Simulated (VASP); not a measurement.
# AgI in VASP: notebook

AgI is run at these levels: LDA; tasks: single point.

Everything below comes from runs of VASP 6.6.1. Logs are shortened: lines on timing, memory, paths and dates and some standing lists are left out, and cuts for length are marked.

**1. The cell of the first run**

Symmetry: F-43m, No. 216, cubic system. Conventional cell: a = 6.316 Å, b = 6.316 Å, c = 6.316 Å, α = 90.00°, β = 90.00°, γ = 90.00°. Within 3.6 Å of Ag (site symmetry -43m) lie 4 I at 2.74 Å. Within 3.6 Å of I (site symmetry -43m) lie 4 Ag at 2.74 Å.

**2. Single point, LDA (strain hydro of -0.005)**

INCAR reads:

```
SYSTEM = AgI
ALGO = Normal ; EDIFF = 1E-6
ENCUT = 520 ; GGA = CA
ISIF = 2 ; ISMEAR = 0
LASPH = .True. ; LCHARG = .False.
LREAL = .False. ; LWAVE = .False.
NBANDS = 16 ; NELM = 100
PREC = Accurate ; SIGMA = 0.01
```

KPOINTS reads:

```
k-points
0
Gamma
  6 6 6
  0 0 0
```

POSCAR reads:

```
AgI
1.0
    0.0000000000      3.1581416673      3.1581416673
    3.1581416673      0.0000000000      3.1581416673
    3.1581416673      3.1581416673      0.0000000000
Ag I
1 1
Direct
    0.0000000000      0.0000000000      0.0000000000
    0.7500000000      0.7500000000      0.7500000000
```

Potentials or basis: VASP PAW LDA potentials, release 64 (Ag, I).

Command:

```bash
$ cat potpaw_LDA.64/Ag/POTCAR potpaw_LDA.64/I/POTCAR > POTCAR
$ mpirun -np 1 vasp_std > vasp.out
```

OUTCAR:

```text
SYSTEM = AgI
   EDIFF = 1E-6
   ENCUT = 520
   GGA = CA
   ISIF = 2
   ISMEAR = 0
   LASPH = .True.
   LREAL = .False.
   NELM = 100
   PREC = Accurate

 ion  position               nearest neighbor table
   1  0.000  0.000  0.000-   2 2.74   2 2.74   2 2.74   2 2.74
   2  0.750  0.750  0.750-   1 2.74   1 2.74   1 2.74   1 2.74

  LATTYP: Found a face centered cubic cell.
 ALAT       =     6.3162833346

  Lattice vectors:

 A1 = (   0.0000000000,   3.1581416673,   3.1581416673)
 A2 = (   3.1581416673,   0.0000000000,   3.1581416673)
 A3 = (   3.1581416673,   3.1581416673,   0.0000000000)

Analysis of symmetry for initial positions (statically):
=====================================================================
 Subroutine PRICEL returns:
 Original cell was already a primitive cell.

 Routine SETGRP: Setting up the symmetry group for a
 face centered cubic supercell.

 Subroutine GETGRP returns: Found 24 space group operations
 (whereof 24 operations were pure point group operations)
 out of a pool of 48 trial point group operations.

The static configuration has the point symmetry T_d .

Analysis of symmetry for dynamics (positions and initial velocities):
=====================================================================
 Subroutine PRICEL returns:
 Original cell was already a primitive cell.

 Routine SETGRP: Setting up the symmetry group for a
 face centered cubic supercell.

 Subroutine GETGRP returns: Found 24 space group operations
 (whereof 24 operations were pure point group operations)
 out of a pool of 48 trial point group operations.

The dynamic configuration has the point symmetry T_d .

 Subroutine INISYM returns: Found 24 space group operations
 (whereof 24 operations are pure point group operations),
 and found     1 'primitive' translations

----------------------------------------------------------------------------------------

                                     Primitive cell

  volume of cell :      62.9977

  direct lattice vectors                    reciprocal lattice vectors
     0.000000000  3.158141667  3.158141667    -0.158320953  0.158320953  0.158320953
     3.158141667  0.000000000  3.158141667     0.158320953 -0.158320953  0.158320953
     3.158141667  3.158141667  0.000000000     0.158320953  0.158320953 -0.158320953

  length of vectors
     4.466286778  4.466286778  4.466286778     0.274219935  0.274219935  0.274219935

  position of ions in fractional coordinates (direct lattice)
     0.000000000  0.000000000  0.000000000
     0.750000000  0.750000000  0.750000000

  ion indices of the primitive-cell ions
   primitive index   ion index
                 1           1
                 2           2

----------------------------------------------------------------------------------------

 KPOINTS: k-points

Automatic generation of k-mesh.
 Grid dimensions read from file:
 generate k-points for:    6    6    6

 Generating k-lattice:

  Cartesian coordinates                     Fractional coordinates (reciprocal lattice)
    -0.026386826  0.026386826  0.026386826     0.166666667  0.000000000  0.000000000
     0.026386826 -0.026386826  0.026386826     0.000000000  0.166666667  0.000000000
     0.026386826  0.026386826 -0.026386826     0.000000000  0.000000000  0.166666667

  Length of vectors
     0.045703323  0.045703323  0.045703323

  Shift w.r.t. Gamma in fractional coordinates (k-lattice)
     0.000000000  0.000000000  0.000000000

 Subroutine IBZKPT returns following result:
 ===========================================

 Found     16 irreducible k-points:

 Following reciprocal coordinates:
            Coordinates               Weight
  0.000000  0.000000  0.000000      1.000000
  0.166667  0.000000  0.000000      8.000000
  0.333333  0.000000  0.000000      8.000000
  0.500000  0.000000  0.000000      4.000000
  0.166667  0.166667  0.000000      6.000000
  0.333333  0.166667  0.000000     24.000000
[... 8 lines left out ...]
 -0.333333  0.333333  0.166667     24.000000
 -0.333333  0.500000  0.166667     12.000000
   k-points           NKPTS =     16   k-points in BZ     NKDIM =     16   number of bands    NBANDS=     16
   number of dos      NEDOS =    301   number of ions     NIONS =      2
   total plane-waves  NPLWV =  46656
   dimension x,y,z NGX =    36 NGY =   36 NGZ =   36
   dimension x,y,z NGXF=    72 NGYF=   72 NGZF=   72
   ions per type =               1   1
   NGX,Y,Z   is equivalent  to a cutoff of  13.40, 13.40, 13.40 a.u.
   NGXF,Y,Z  is equivalent  to a cutoff of  26.80, 26.80, 26.80 a.u.
 SYSTEM =  AgI
   PREC   = accura    normal or accurate (medium, high low for compatibility)
   ISTART =      0    job   : 0-new  1-cont  2-samecut
   ICHARG =      2    charge: 1-file 2-atom 10-const
   ISPIN  =      1    spin polarized calculation?
   LNONCOLLINEAR =      F non collinear calculations
   LSORBIT =      F    spin-orbit coupling
   LASPH  =      T    aspherical Exc in radial PAW
   ENCUT  =  520.0 eV  38.22 Ry    6.18 a.u.   8.30  8.30  8.30*2*pi/ulx,y,z
   NELM   =    100;   NELMIN=  2; NELMDL= -5     # of ELM steps
   EDIFF  = 0.1E-05   stopping-criterion for ELM
   LREAL  =      F    real-space projection
   EDIFFG = 0.1E-04   stopping-criterion for IOM
   NSW    =      0    number of steps for IOM
   IBRION =     -1    ionic relax: 0-MD 1-quasi-New 2-CG
   NFREE  =      0    steps in history (QN), initial steepest desc. (CG)
   ISIF   =      2    stress and relaxation
   ISYM   =      2    0-nonsym 1-usesym 2-fastsym
   POTIM  = 0.5000    time-step for ionic-motion
   TEBEG  =    0.0;   TEEND  =   0.0 temperature during run
   PSTRESS=    0.0 pullay stress
   NELECT =      18.0000    total number of electrons
   NUPDOWN=      -1.0000    fix difference up-down
   EMIN   =  10.00;   EMAX   =-10.00  energy-range for DOS
   EFERMI =   0.00;   METHOD = LEGACY
   ISMEAR =     0;   SIGMA  =   0.01  broadening in eV -4-tet -1-fermi 0-gaus
   EFERMI_NEDOS =   21; number of points for ismear=-14 and -15
   IALGO  =     38    algorithm
   IMIX   =      4    mixing-type and parameters
     AMIX     =   0.40;   BMIX     =  1.00
     AMIX_MAG =   1.60;   BMIX_MAG =  1.00
  volume/ion in A,a.u.               =      31.50       212.56
  Fermi-wavevector in a.u.,A,eV,Ry     =   1.078261  2.037619 15.818782  1.162648
  Thomas-Fermi vector in A             =   2.214195
   LORBIT       =      0    0 simple, 1 ext, 2 COOP (PROOUT), +10 PAW based schemes
   GGA     = CA    functional components
   LHFCALC =     F    Hartree Fock is set to
   AEXX    =    0.0000 exact exchange contribution
   IVDW    =     0    specifies the selected vdW correction
   LEPSILON=     F    determine dielectric tensor
   LRPA    =     F    only Hartree local field effects (RPA)
 non-spin polarized calculation
 Gauss-broadening in eV      SIGMA  =   0.01
  energy-cutoff  :      520.00
  volume of cell :       63.00
 maximum number of plane-waves:      1714
 NGX is ok and might be reduce to    36
   NGX = 17   NGY = 17   NGZ = 17

 number of electron      18.0000002 magnetization

 Free energy of the ion-electron system (eV)
  ---------------------------------------------------
  ext. energy  EPLUGINS =         0.00000000
  ---------------------------------------------------
  free energy    TOTEN  =        -6.11947650 eV

  energy without entropy =       -6.11947650  energy(sigma->0) =       -6.11947650

 E-fermi :   3.9927     XC(G=0):  -9.2291

 val. band max:        3.9011096450   @ k =   0.0000   0.0000   0.0000
 cond. band min:       4.9948217527   @ k =   0.0000   0.0000   0.0000
 fundamental gap:      1.0937121076
 Fermi energy:         3.9927270279

 k-point     1 :       0.0000    0.0000    0.0000
  band No.  band energies     occupation
      1      -9.4518      2.00000
      2      -0.8956      2.00000
      3      -0.8956      2.00000
      4      -0.8956      2.00000
      5       0.3791      2.00000
      6       0.3791      2.00000
[... 8 lines left out ...]
     15      14.0412      0.00000
     16      14.0412      0.00000

 k-point     2 :       0.1667    0.0000    0.0000
  band No.  band energies     occupation
      1      -9.3641      2.00000
      2      -0.9481      2.00000
      3      -0.8435      2.00000
      4      -0.8435      2.00000
      5       0.3718      2.00000
      6       0.3718      2.00000
[... 8 lines left out ...]
     15      13.1151      0.00000
     16      13.3099      0.00000

 k-point     3 :       0.3333    0.0000    0.0000
  band No.  band energies     occupation
      1      -9.1791      2.00000
      2      -0.9615      2.00000
      3      -0.7463      2.00000
      4      -0.7463      2.00000
      5       0.3864      2.00000
      6       0.3864      2.00000
[... 8 lines left out ...]
     15      13.4857      0.00000
     16      13.4857      0.00000

 k-point     4 :       0.5000    0.0000    0.0000
  band No.  band energies     occupation
      1      -9.0814      2.00000
      2      -0.8706      2.00000
      3      -0.7037      2.00000
      4      -0.7037      2.00000
      5       0.4142      2.00000
      6       0.4142      2.00000
[... 8 lines left out ...]
     15      14.8124      0.00000
     16      14.8124      0.00000
[... 172 lines left out ...]
 k-point    14 :       0.5000    0.3333    0.1667
  band No.  band energies     occupation
      1      -9.0550      2.00000
      2      -0.9964      2.00000
      3      -0.6469      2.00000
      4      -0.5160      2.00000
      5       0.3603      2.00000
      6       0.4222      2.00000
[... 8 lines left out ...]
     15      15.0777      0.00000
     16      15.6840      0.00000

 k-point    15 :      -0.3333    0.3333    0.1667
  band No.  band energies     occupation
      1      -8.9898      2.00000
      2      -0.8234      2.00000
      3      -0.6790      2.00000
      4      -0.3900      2.00000
      5       0.2958      2.00000
      6       0.4641      2.00000
[... 8 lines left out ...]
     15      14.8212      0.00000
     16      15.6942      0.00000

 k-point    16 :      -0.3333    0.5000    0.1667
  band No.  band energies     occupation
      1      -8.9584      2.00000
      2      -1.0194      2.00000
      3      -0.4719      2.00000
      4      -0.3273      2.00000
      5       0.3644      2.00000
      6       0.6644      2.00000
[... 8 lines left out ...]
     15      15.5670      0.00000
     16      15.6743      0.00000

------------------------ aborting loop because EDIFF is reached ----------------------------------------

  FORCE on cell =-STRESS in cart. coord.  units (eV):
  Direction    XX          YY          ZZ          XY          YZ          ZX
  --------------------------------------------------------------------------------------
  -------------------------------------------------------------------------------------
  Total        0.2627013      0.2627013      0.2627013     -0.0000000      0.0000000      0.0000000
  in kB        6.6811012      6.6811012      6.6811012     -0.0000000      0.0000000      0.0000000
  external PRESSURE =       6.6811012 kB  Pullay stress =       0.0000000 kB

 VOLUME and BASIS-vectors are now :
 -----------------------------------------------------------------------------
  energy-cutoff  :      520.00
  volume of cell :       63.00
      direct lattice vectors                 reciprocal lattice vectors
     0.000000000  3.158141667  3.158141667    -0.158320953  0.158320953  0.158320953
     3.158141667  0.000000000  3.158141667     0.158320953 -0.158320953  0.158320953
     3.158141667  3.158141667  0.000000000     0.158320953  0.158320953 -0.158320953

 POSITION                                       TOTAL-FORCE (eV/Angst)
 -----------------------------------------------------------------------------------
      0.00000      0.00000      0.00000         0.000000     -0.000000     -0.000000
      4.73721      4.73721      4.73721        -0.000000      0.000000      0.000000
 -----------------------------------------------------------------------------------
    total drift:                                0.000000      0.000000      0.000000

  FREE ENERGIE OF THE ION-ELECTRON SYSTEM (eV)
  ---------------------------------------------------
  free  energy   TOTEN  =        -6.1194765037 eV

  energy  without entropy=       -6.1194765037  energy(sigma->0) =       -6.11947650
```

Run time: 39 s. Hardware: 1 thread of AMD EPYC 7R13, shared host; peak memory 0.14 GiB.

What came out:

```
Free energy            : -6.1195 eV
Pressure               : 0.7 GPa
Band gap on the k mesh : 1.09 eV, direct
```

Caveat: the cell differs from its parent crystal (strain hydro of -0.005); spin-orbit coupling is left out, which moves the levels of the heavy elements.

(Continued in part 2 of 2.)
